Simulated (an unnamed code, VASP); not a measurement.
**Cross-check of MgO between VASP and the unnamed code**

Aim: how closely do two programs agree when they are given the same cell, functional and k mesh?

Main program and level: unnamed code; plane waves, with VASP 6.6.1 beside it; band structure at HSE06 and band structure at B3LYP.

### Step 1. The starting structure

The structure is cubic, space group Fm-3m (No. 225). Conventional cell: a = 4.212 Å, b = 4.212 Å, c = 4.212 Å, α = 90.00°, β = 90.00°, γ = 90.00°. Mg has 6 O at 2.11 Å nearest. Nearest to O lie 6 Mg at 2.11 Å. Farther neighbours and most contacts between anions are not listed.

Structure file:

```cif
data_structure
_symmetry_space_group_name_H-M 'Fm-3m'
_symmetry_Int_Tables_number 225
_cell_length_a 4.2121
_cell_length_b 4.2121
_cell_length_c 4.2121
_cell_angle_alpha 90.000
_cell_angle_beta 90.000
_cell_angle_gamma 90.000
_cell_volume 74.73
loop_
_atom_site_label
_atom_site_type_symbol
_atom_site_symmetry_multiplicity
_atom_site_Wyckoff_symbol
_atom_site_fract_x
_atom_site_fract_y
_atom_site_fract_z
_atom_site_occupancy
Mg1 Mg 4 a 0.00000 0.00000 0.00000 1
O1 O 4 b 0.50000 0.00000 0.00000 1
```

### Step 2. VASP: band structure, HSE06

Levels along a path test the potential and the projectors away from the mesh points.

Lines of VASP's logs that name or quote its potential files are left out.

INCAR

```
SYSTEM = MgO
PREC = Accurate
ENCUT = 520
EDIFF = 1E-06
NELM = 100
ISMEAR = 0
SIGMA = 0.02
LREAL = .FALSE.
ALGO = Normal
LHFCALC = .TRUE.
AEXX = 0.25
GGA = PE
HFSCREEN = 0.2
LASPH = .TRUE.
NBANDS = 10
PRECFOCK = Fast
LORBIT = 11
LWAVE = .FALSE.
LCHARG = .FALSE.
KPAR = 4
```

POSCAR

```
MgO
1.0
    0.0000000000      2.1060700000      2.1060700000
    2.1060700000      0.0000000000      2.1060700000
    2.1060700000      2.1060700000      0.0000000000
Mg O
1 1
Direct
    0.0000000000      0.0000000000      0.0000000000
    0.5000000000      0.5000000000      0.5000000000
```

KPOINTS

```
Automatic mesh
0
Gamma
6 6 6
0 0 0
```

KPOINTS_OPT

```
Line mode
6
Line-mode
Reciprocal
  0.00000000   0.00000000   0.00000000 GAMMA
  0.50000000   0.00000000   0.50000000 X

  0.50000000   0.00000000   0.50000000 X
  0.50000000   0.25000000   0.75000000 W

  0.50000000   0.25000000   0.75000000 W
  0.37500000   0.37500000   0.75000000 K

  0.37500000   0.37500000   0.75000000 K
  0.00000000   0.00000000   0.00000000 GAMMA

  0.00000000   0.00000000   0.00000000 GAMMA
  0.50000000   0.50000000   0.50000000 L

  0.50000000   0.50000000   0.50000000 L
  0.62500000   0.25000000   0.62500000 U

  0.62500000   0.25000000   0.62500000 U
  0.50000000   0.25000000   0.75000000 W

  0.50000000   0.25000000   0.75000000 W
  0.50000000   0.50000000   0.50000000 L

  0.50000000   0.50000000   0.50000000 L
  0.37500000   0.37500000   0.75000000 K

  0.62500000   0.25000000   0.62500000 U
  0.50000000   0.00000000   0.50000000 X
```

The projector-augmented-wave data sets are Mg and O (PBE family, release 64).

Run with:

```
mpirun -np 4 vasp_std
```

Numbers of over 12 decimals in the logs are rounded to 6 here.

The log of the run:

```text
[banner, memory and clock lines left out]
running    4 mpi-ranks, on    1 nodes
 distrk:  each k-point on    1 cores,    4 groups
 distr:  one band on    1 cores,    1 groups

 POSCAR found type information on POSCAR MgO
 POSCAR found :  2 types and       2 ions
 LDA part: xc-table for (Slater+PW92), standard interpolation
 found WAVECAR, reading the header
 POSCAR, INCAR and KPOINTS ok, starting setup
 FFT: planning ... GRIDC
 FFT: planning ... GRID_SOFT
 FFT: planning ... GRID
 reading WAVECAR
 the WAVECAR file was read successfully
 initial charge from wavefunction
 entering main loop
       N       E                     dE             d eps       ncg     rms          rms(c)
DAV:   1    -0.142299723905E+02   -0.14230E+02   -0.33641E-01   320   0.405E+00    0.288E-01
DAV:   2    -0.142313152536E+02   -0.13429E-02   -0.24594E-03   336   0.433E-01    0.202E-01
DAV:   3    -0.142308521811E+02    0.46307E-03   -0.41089E-04   332   0.126E-01    0.129E-01
DAV:   4    -0.142307090212E+02    0.14316E-03   -0.58357E-05   326   0.735E-02    0.784E-02
DAV:   5    -0.142306573248E+02    0.51696E-04   -0.18652E-05   326   0.535E-02    0.446E-02
DAV:   6    -0.142306407393E+02    0.16586E-04   -0.64701E-06   324   0.308E-02    0.256E-02
DAV:   7    -0.142306352311E+02    0.55082E-05   -0.22567E-06   324   0.169E-02    0.151E-02
DAV:   8    -0.142306333430E+02    0.18881E-05   -0.87346E-07   162   0.103E-02    0.903E-03
DAV:   9    -0.142306327655E+02    0.57753E-06   -0.33613E-07   160   0.700E-03
   1 F= -.14230633E+02 E0= -.14230633E+02  d E =-.385873E-57
 Start KPOINTS_OPT (optional k-point list driver)
k-point batch [1-16\60]
       N       E                     dE             ncg
DAV:   1    -0.577866722688E+02   -0.52863E+04      376
DAV:   2    -0.506843127184E+03   -0.44906E+03      364
DAV:   3    -0.519205059085E+03   -0.12362E+02      368
DAV:   4    -0.519299114781E+03   -0.94056E-01      358
DAV:   5    -0.519299319053E+03   -0.20427E-03      368
DAV:   6    -0.519299319880E+03   -0.82745E-06      374
[...]
k-point batch [49-60\60]
       N       E                     dE             ncg
DAV:   1     0.126598218237E+04   -0.44995E+04      296
DAV:   2     0.964101964221E+03   -0.30188E+03      264
DAV:   3     0.955977301740E+03   -0.81247E+01      282
DAV:   4     0.955916652429E+03   -0.60649E-01      278
DAV:   5     0.955916512721E+03   -0.13971E-03      298
DAV:   6     0.955916512213E+03   -0.50806E-06      286
```

Parts of OUTCAR (step 2):

```text
ion  position               nearest neighbor table
   1  0.000  0.000  0.000-   2 2.11   2 2.11   2 2.11   2 2.11   2 2.11   2 2.11
   2  0.500  0.500  0.500-   1 2.11   1 2.11   1 2.11   1 2.11   1 2.11   1 2.11

  LATTYP: Found a face centered cubic cell.
 ALAT       =     4.2121400000

 Subroutine GETGRP returns: Found 48 space group operations
 (whereof 48 operations were pure point group operations)

The static configuration has the point symmetry O_h .

 Found     16 irreducible k-points:

   k-points           NKPTS =     16   k-points in BZ     NKDIM =    216   number of bands    NBANDS=     10

   dimension x,y,z NGX =    24 NGY =   24 NGZ =   24
   dimension x,y,z NGXF=    48 NGYF=   48 NGZF=   48

   ENCUT  =  520.0 eV  38.22 Ry    6.18 a.u.   5.54  5.54  5.54*2*pi/ulx,y,z

   NELECT =       8.0000    total number of electrons

 k-points in reciprocal lattice and weights: Automatic mesh
   0.00000000  0.00000000  0.00000000       0.005
   0.16666667  0.00000000  0.00000000       0.037
   0.33333333  0.00000000  0.00000000       0.037
   0.50000000  0.00000000  0.00000000       0.019
   0.16666667  0.16666667  0.00000000       0.028
   0.33333333  0.16666667  0.00000000       0.111
   0.50000000  0.16666667  0.00000000       0.111
  -0.33333333  0.16666667  0.00000000       0.111
  -0.16666667  0.16666667  0.00000000       0.056
[...]
-0.33333333  0.33333333  0.16666667       0.111
  -0.33333333  0.50000000  0.16666667       0.056

  exchange ACFDT corr.  =         0.00000000  see jH, gK, PRB 81, 115126

 average (electrostatic) potential at core
       1 -30.7729       2 -63.4156

 E-fermi :   2.1491

 k-point     1 :       0.0000    0.0000    0.0000
  band No.  band energies     occupation
      1     -16.8991      2.00000
      2       1.9269      2.00000
      3       1.9269      2.00000
      4       1.9269      2.00000
      5       8.3874      0.00000
      6      19.7023      0.00000
      7      19.7024      0.00000
      8      19.7024      0.00000
      9      23.6285      0.00000
    ...

 k-point     2 :       0.1667    0.0000    0.0000
  band No.  band energies     occupation
      1     -16.6016      2.00000
      2       0.3611      2.00000
      3       1.7370      2.00000
      4       1.7370      2.00000
      5       9.8543      0.00000
      6      17.3495      0.00000
      7      20.3105      0.00000
      8      20.3105      0.00000
      9      24.2763      0.00000
    ...

 k-point     3 :       0.3333    0.0000    0.0000
  band No.  band energies     occupation
      1     -15.9346      2.00000
      2      -1.9769      2.00000
      3       1.3814      2.00000
      4       1.3814      2.00000
      5      11.4240      0.00000
      6      16.3606      0.00000
      7      20.5419      0.00000
      8      20.5419      0.00000
      9      25.0391      0.00000
    ...

  energy-cutoff  :      520.00
  volume of cell :       18.68
      direct lattice vectors                 reciprocal lattice vectors
     0.000000000  2.106070000  2.106070000    -0.237409013  0.237409013  0.237409013
     2.106070000  0.000000000  2.106070000     0.237409013 -0.237409013  0.237409013
     2.106070000  2.106070000  0.000000000     0.237409013  0.237409013 -0.237409013

 POSITION                                       TOTAL-FORCE (eV/Angst)
 -----------------------------------------------------------------------------------
      0.00000      0.00000      0.00000        -0.000000      0.000000      0.000000
      2.10607      2.10607      2.10607         0.000000     -0.000000     -0.000000
 -----------------------------------------------------------------------------------
    total drift:                                0.000000      0.000000      0.000000

  FREE ENERGIE OF THE ION-ELECTRON SYSTEM (eV)
  ---------------------------------------------------
  free  energy   TOTEN  =       -14.2306327655 eV

  energy  without entropy=      -14.2306327655  energy(sigma->0) =      -14.23063277

 total charge
# of ion       s       p       d       tot
------------------------------------------
    1        0.144   0.177   0.078   0.399
    2        1.546   3.585   0.000   5.131
--------------------------------------------------
tot          1.690   3.762   0.078   5.530

[... 3 further parts left out ...]
```

### Step 3. The unnamed code: band structure, HSE06

The unnamed code runs on its default PAW (the set named soft_2) files.

The same cell, functional, mesh and smearing now go to the unnamed code, which takes its cutoff from its data sets.

input.yaml

```yaml
crystal:
  lattice:
    - [0.0, 2.10607, 2.10607]
    - [2.10607, 0.0, 2.10607]
    - [2.10607, 2.10607, 0.0]
  atoms:
    - { symbol: Mg, position: [0.0, 0.0, 0.0] }
    - { symbol: O, position: [0.5, 0.5, 0.5] }
hamiltonian:
  xc: { exchange: pbe, correlation: pbe, exx: { coeff: 0.25, omega: 0.2 } }
  pseudopotentials: { kind: paw }
kpoints:
  mp_grid: { grid: [6, 6, 6] }
  band_path:
    path:
      - [0.0, 0.0, 0.0]
      - [0.5, 0.0, 0.5]
      - [0.5, 0.2, 0.7]
      - [0.4, 0.35, 0.75]
      - [0.15, 0.15, 0.3]
      - [0.2, 0.2, 0.2]
      - [0.55, 0.4, 0.55]
      - [0.6, 0.25, 0.65]
      - [0.5, 0.25, 0.75]
      - [0.5, 0.5, 0.5]
      - [0.375, 0.375, 0.75]
      - [0.5, 0.0, 0.5]
    npoints: 1
scf:
  occupations: { method: gaussian, width: 0.02 }
  n_extra_bands: 7
output:
  forces: true
  stress: true
  eigenvalues: true
  write_density: true
  write_potential: true
  elf: true
  volumetric_format: npy
```

Run with:

```
dft run input.yaml --threads 4 --pin off --max-ram 9216MiB --backend cpu --events-out ev --progress --plain --runs-dir out
```

The log of the run:

```text
Warning: output.stress: scf.convergence.dr2_threshold = 1e-7 eV (the SCF's general default) is looser than the 2e-10 eV advised for a printed stress (1e-10 eV for each atom of the cell: 2). What an SCF threshold leaves in a stress goes as its square root, and in the free energy as the threshold itself, and one threshold admits the most on a small cell: [figures from the program's tests cut] Set scf.convergence.dr2_threshold to 2e-10 eV or tighter. The threshold is an SCF's pass mark: one that does not reach it within its budget of iterations ends unconverged, or closes short of it on a stop that the run arms, and scf.convergence.dr2_threshold's page says what that costs each kind of run
Warning: output.stress: scf.exx.energy_threshold = 1e-6 eV is looser than the 2e-8 eV advised for a stress under a hybrid functional (1e-8 eV for each atom of the cell: 2). Every SCF of the exchange loop can meet its threshold on dr2 while the loop round them stops early: no threshold on dr2 bounds what that leaves in the stress. Set scf.exx.energy_threshold to 2e-8 eV or tighter. The threshold is the loop's pass mark: a loop that does not reach it within its budget of cycles ends unconverged, and scf.exx.energy_threshold's page has the law
scf.n_extra_bands = 7 over 8 filled bands (N_el = 16.0): the run solves 15 bands
Engine: dft, aarch64-unknown-linux-gnu
Pseudopotentials: kind: paw
Pseudopotential: Mg, paw, valence charge 10, recommended cutoff 420 eV (normal), Mg.paw
Pseudopotential: O, paw, valence charge 6, recommended cutoff 420 eV (normal), O.paw
Functional definition: unnamed
  parameter a_1 = 0.25
  parameter omega_1 = 0.2/angstrom
  exchange = pbe_x + (-a_1)*pbe_x_sr(omega_1) + a_1*exact_x_sr(omega_1)
  correlation = pbe_c
Crystal: 2 atoms, lattice volume = 18.683 Å³
Basis set: ecut = 420 eV, 339 PW (Γ), exchange–correlation on 40×40×40 points (8 copies of the dense FFT grid, shifted against one another)
Bands: 15, of which v1, the nominal top of the filled ones, is band 8 counted from 1 (7 counted from 0)
Symmetry: 48 space group operations
Space group: Fm-3m (ITA 225), of the structure as read, at distance tolerance 2.7e-5 Å
k-points: 16 of 216
Non-local potential: Mg, projectors of the file, l = 0: 3, l = 1: 2, l = 2: 1
Non-local potential: O, projectors of the file, l = 0: 2, l = 1: 2, l = 2: 1
PAW form: soft (Blöchl's): semilocal exchange-correlation on the pseudo side does not see the compensation charge
PAW frozen core: Mg, regenerated for the run's functional, and the local potential with it (the file was generated under x = pbe(κ = 0.804, μ = 0.219515), c = pbe(β = 0.066725))
PAW frozen core: O, regenerated for the run's functional, and the local potential with it (the file was generated under x = pbe(κ = 0.804, μ = 0.219515), c = pbe(β = 0.066725))
PAW one-centre angular grid: Mg, 110 points (default); XC on 96 Gauss nodes
PAW one-centre angular grid: O, 110 points (default); XC on 96 Gauss nodes
Initial density: superposition of atomic densities (neutral atoms: chi_scale 0, normalization atom), corrected by the library's trained network
Initial wavefunctions: pseudopotential atomic-orbital guess
Functional: x = pbe(κ = 0.804, μ = 0.219515), c = pbe(β = 0.066725), warm-up for x = pbe(κ = 0.804, μ = 0.219515) + 0.25 (exact − pbe) at short range (hse, ω = 0.2 Å⁻¹), c = pbe(β = 0.066725)
SCF iter   1: F=—  HF=-2494.131072 eV  |F-HF|=—  |Δ(HF+E_count)|=         —  Δρ=6.30e-4  dr2=2.34e-5  ethr=1.77e-3  ⟨swp⟩=2.1  Hψ=1557  notcnv=0
preconditioner: auto → none  [insulator: Δε(μ)=4.740 eV  Ē_g=22.661 eV  σ=0.020 eV  W_gap=1.00  n_scr=8 (ndim 8)  ℏωp=24.3 eV  f_vac=0.000  D(μ)=0.00/eV (n_scr^D=0)]
SCF iter   2: F=-2494.131227 eV  HF=-2494.131187 eV  |F-HF|=3.92e-5  |Δ(HF+E_count)|=   1.15e-4  Δρ=2.98e-4  dr2=3.94e-6  ethr=1.46e-7  ⟨swp⟩=3.5  Hψ=444  notcnv=0  defer=4
SCF 1 stopped early in 2 iterations: F = -2494.131227 eV  dr2 = 3.94e-6
  greatest PAW one-centre occupation: 1.000 electrons in one spin orbital (limit 2), on the Mg atom at site 0 (counted from 0), in its partial waves of l = 0
Initial density: handed on by an earlier stage of this run
Initial wavefunctions: those handed on with the density
Functional: x = pbe(κ = 0.804, μ = 0.219515) + 0.25 (exact − pbe) at short range (hse, ω = 0.2 Å⁻¹), c = pbe(β = 0.066725)
Exchange kernel: α = 0.2500, screened, ω = 0.2000 Å⁻¹, Wigner–Seitz truncation, v(0) = 1118.3539 eV·Å³, q-mesh 6×6×6, nearest image of the exchange supercell L = 17.87 Å, pair-density grid 12×12×12, without the augmentation charges, whose exchange is taken in its separable form by FFT convolution over the k-point mesh (sized by the pseudopotential files, 18×18×18 at the most), smooth part of the exact exchange by density-matrix convolution
Frozen-core exchange: fock
SCF iter   1: F=—  HF=-2494.350573 eV  |F-HF|=—  |Δ(HF+E_count)|=         —  Δρ=7.77e-3  dr2=5.70e-3  ethr=2.46e-7  ⟨swp⟩=6.1  Hψ=1134  notcnv=0
preconditioner: auto → none  [insulator: Δε(μ)=6.470 eV  Ē_g=25.326 eV  σ=0.020 eV  W_gap=1.00  n_scr=8 (ndim 8)  ℏωp=24.3 eV  f_vac=0.000  D(μ)=0.00/eV (n_scr^D=0)]
SCF iter   2: F=—  HF=-2494.348305 eV  |F-HF|=—  |Δ(HF+E_count)|=   2.27e-3  Δρ=3.79e-3  dr2=1.19e-3  ethr=2.46e-7  ⟨swp⟩=3.0  Hψ=526  notcnv=0
SCF iter   3: F=—  HF=-2494.351192 eV  |F-HF|=—  |Δ(HF+E_count)|=   2.89e-3  Δρ=1.50e-3  dr2=4.67e-4  ethr=2.46e-7  ⟨swp⟩=3.4  Hψ=603  notcnv=0
SCF iter   4: F=—  HF=-2494.351078 eV  |F-HF|=—  |Δ(HF+E_count)|=   1.14e-4  Δρ=6.48e-4  dr2=7.28e-5  ethr=2.46e-7  ⟨swp⟩=3.9  Hψ=540  notcnv=0
iter 5 solved again at ethr=4.25e-9 eV; its pass at ethr=2.46e-7 eV (dr2=6.80e-7 eV) is discarded
SCF iter   5: F=—  HF=-2494.351059 eV  |F-HF|=—  |Δ(HF+E_count)|=   1.87e-5  Δρ=9.00e-5  dr2=3.90e-6  ethr=4.25e-9  ⟨swp⟩=2.9  Hψ=847  notcnv=0
SCF iter   6: F=-2494.351077 eV  HF=-2494.351081 eV  |F-HF|=4.02e-6  |Δ(HF+E_count)|=   2.15e-5  Δρ=9.72e-5  dr2=2.02e-6  ethr=4.08e-9  ⟨swp⟩=3.1  Hψ=445  notcnv=0
SCF 2 stopped early in 6 iterations: F = -2494.351077 eV  dr2 = 2.02e-6
hybrid outer 1: dexx = +3.400e-3 eV, tail = 3.65e-5 eV
Exchange kernel: α = 0.2500, screened, ω = 0.2000 Å⁻¹, Wigner–Seitz truncation, v(0) = 1118.3539 eV·Å³, q-mesh 6×6×6, nearest image of the exchange supercell L = 17.87 Å, pair-density grid 12×12×12, without the augmentation charges, whose exchange is taken in its separable form by FFT convolution over the k-point mesh (sized by the pseudopotential files, 18×18×18 at the most), smooth part of the exact exchange by density-matrix convolution
Frozen-core exchange: fock
SCF iter   1: F=—  HF=-2494.351047 eV  |F-HF|=—  |Δ(HF+E_count)|=         —  Δρ=7.59e-5  dr2=9.35e-7  ethr=1.14e-6  ⟨swp⟩=2.4  Hψ=486  notcnv=0
preconditioner: auto → none  [insulator: Δε(μ)=6.507 eV  Ē_g=25.312 eV  σ=0.020 eV  W_gap=1.00  n_scr=8 (ndim 8)  ℏωp=24.3 eV  f_vac=0.000  D(μ)=0.00/eV (n_scr^D=0)]
SCF iter   2: F=—  HF=-2494.351047 eV  |F-HF|=—  |Δ(HF+E_count)|=   3.17e-7  Δρ=1.58e-5  dr2=3.98e-8  ethr=5.68e-9  ⟨swp⟩=3.1  Hψ=462  notcnv=0
SCF iter   3: F=—  HF=-2494.351047 eV  |F-HF|=—  |Δ(HF+E_count)|=   1.54e-7  Δρ=1.23e-5  dr2=2.11e-8  ethr=9.21e-11  ⟨swp⟩=3.8  Hψ=637  notcnv=0
SCF iter   4: F=-2494.351047 eV  HF=-2494.351047 eV  |F-HF|=1.82e-11  |Δ(HF+E_count)|=   6.98e-9  Δρ=7.77e-7  dr2=2.63e-10  ethr=9.21e-11  ⟨swp⟩=3.0  Hψ=417  notcnv=0
SCF 3 converged in 4 iterations: F = -2494.351047 eV  dr2 = 2.63e-10
  Residual-converged pass: ⟨swp⟩=2.8  Hψ=386  notcnv=0  max |occ|·‖R‖ = 2.3e-6 eV (tolerance 2.4e-6 eV)  dr2=2.62e-10  dr2_onsite=1.43e-11  max |Δocc| = 0.0e0
hybrid outer 2: dexx = +1.242e-7 eV, tail = 8.94e-9 eV, Δε = 3.59e-3 eV (about 1.25e-4 eV left of the loop's levels)
NSCF: frozen V_eff on 12 k-points
hybrid SCF converged: 2 outer / 10 inner (+2 warm-up), last move |dexx| = 1.24e-7 eV, tail = 8.94e-9 eV
Stability not checked: this state was not tested for a lower state beside it, because the functional holds exact exchange (a hybrid, or Hartree-Fock), whose exchange loop this test does not read (fock_operator; see scf.lower_state_search)
Free energy (F): -2494.351047 eV
Frozen-core exchange: fock
Harris-Foulkes:  -2494.351047 eV  (|F-HF|=1.82e-11)
Internal energy: -2494.351047 eV  (E = F + TS)
E sigma→0 (E₀):  -2494.351047 eV
Fermi energy:    10.120336 eV
--- Per-component energies (eV) ---
  E_band       = -340.249100
  E_kinetic    = 256.835879
  E_local      = -1602.789505  (includes V_loc(G=0)·N_el)
  E_nonlocal   = 141.077823
  E_hartree    = 555.337678
  E_xc         = -84.743418
  E_vxc        = -107.631988  (∫ρ·V_xc dr)
  E_exx        = -71.744207  (= α·E_x^exact, valence–valence)
  E_paw        = -398.923423  (= ΣΔE_a)
  E_vpaw       = 5.069242  (= ΣTr[D̂ρ^β])
  E_aug_tail   = 0.002497  (compensation charges beyond the density's cutoff)
  E_ewald      = -1289.342815
  E_core_change = -0.061555  (= ΣΔE_core)
  E_smearing   = -0.000000  (= −TS)
  E_closure    = 0.000000  (closes the sum)
  Σ components = -2494.351047   (vs F -2494.351047, Δ=0.00e0)
--- Forces (eV/Å), atoms counted from 1 ---
  atom   1  Mg    -0.00000000    -0.00000000     0.00000000
  atom   2  O      0.00000000     0.00000000    -0.00000000
  max |Σ_I F_I| component: 1.31e-29 eV/Å
--- Stress (GPa, compression-positive) ---
       -1.275630      -0.000000       0.000000
       -0.000000      -1.275630      -0.000000
        0.000000      -0.000000      -1.275630
  P = ⅓ Tr σ = -1.2756 GPa (-12.756 kbar)
--- Band table (eV; the first three rows and the last of 16) ---
  k-point 0: bands = [... 4 lower, -11.9481, 6.8674, 6.8674, 6.8674, 13.3732, 24.6759, 24.6759, 24.6759, ... 3 higher]
  k-point 1: bands = [... 4 lower, -11.6414, 5.3087, 6.6779, 6.6779, 14.8351, 22.3088, 25.2860, 25.2860, ... 3 higher]
  k-point 2: bands = [... 4 lower, -10.9562, 2.9775, 6.3235, 6.3235, 16.4007, 21.3251, 25.5473, 25.5473, ... 3 higher]
  k-point 15: bands = [... 4 lower, -10.2832, 3.0787, 4.4782, 5.0816, 19.3228, 20.3551, 21.5343, 25.6524, ... 3 higher]
```

It took 8.3 s on 4 threads of Arm Neoverse V2, shared host; peak memory 0.53 GiB.

(Continued in part 2 of 2.)

[Lines on the potential files, build, host, timing and source positions are cut from VASP's logs without a mark.]

[Logs are printed without paths, hosts, clocks, repeated set-up lines and the standing remarks that a program may print on its own settings, such as how far it seeks lower states.]

[Hosts, paths, dates, database ids (printed as entryN), source tags and the programs' standing remarks are cut or masked in the printed files.]
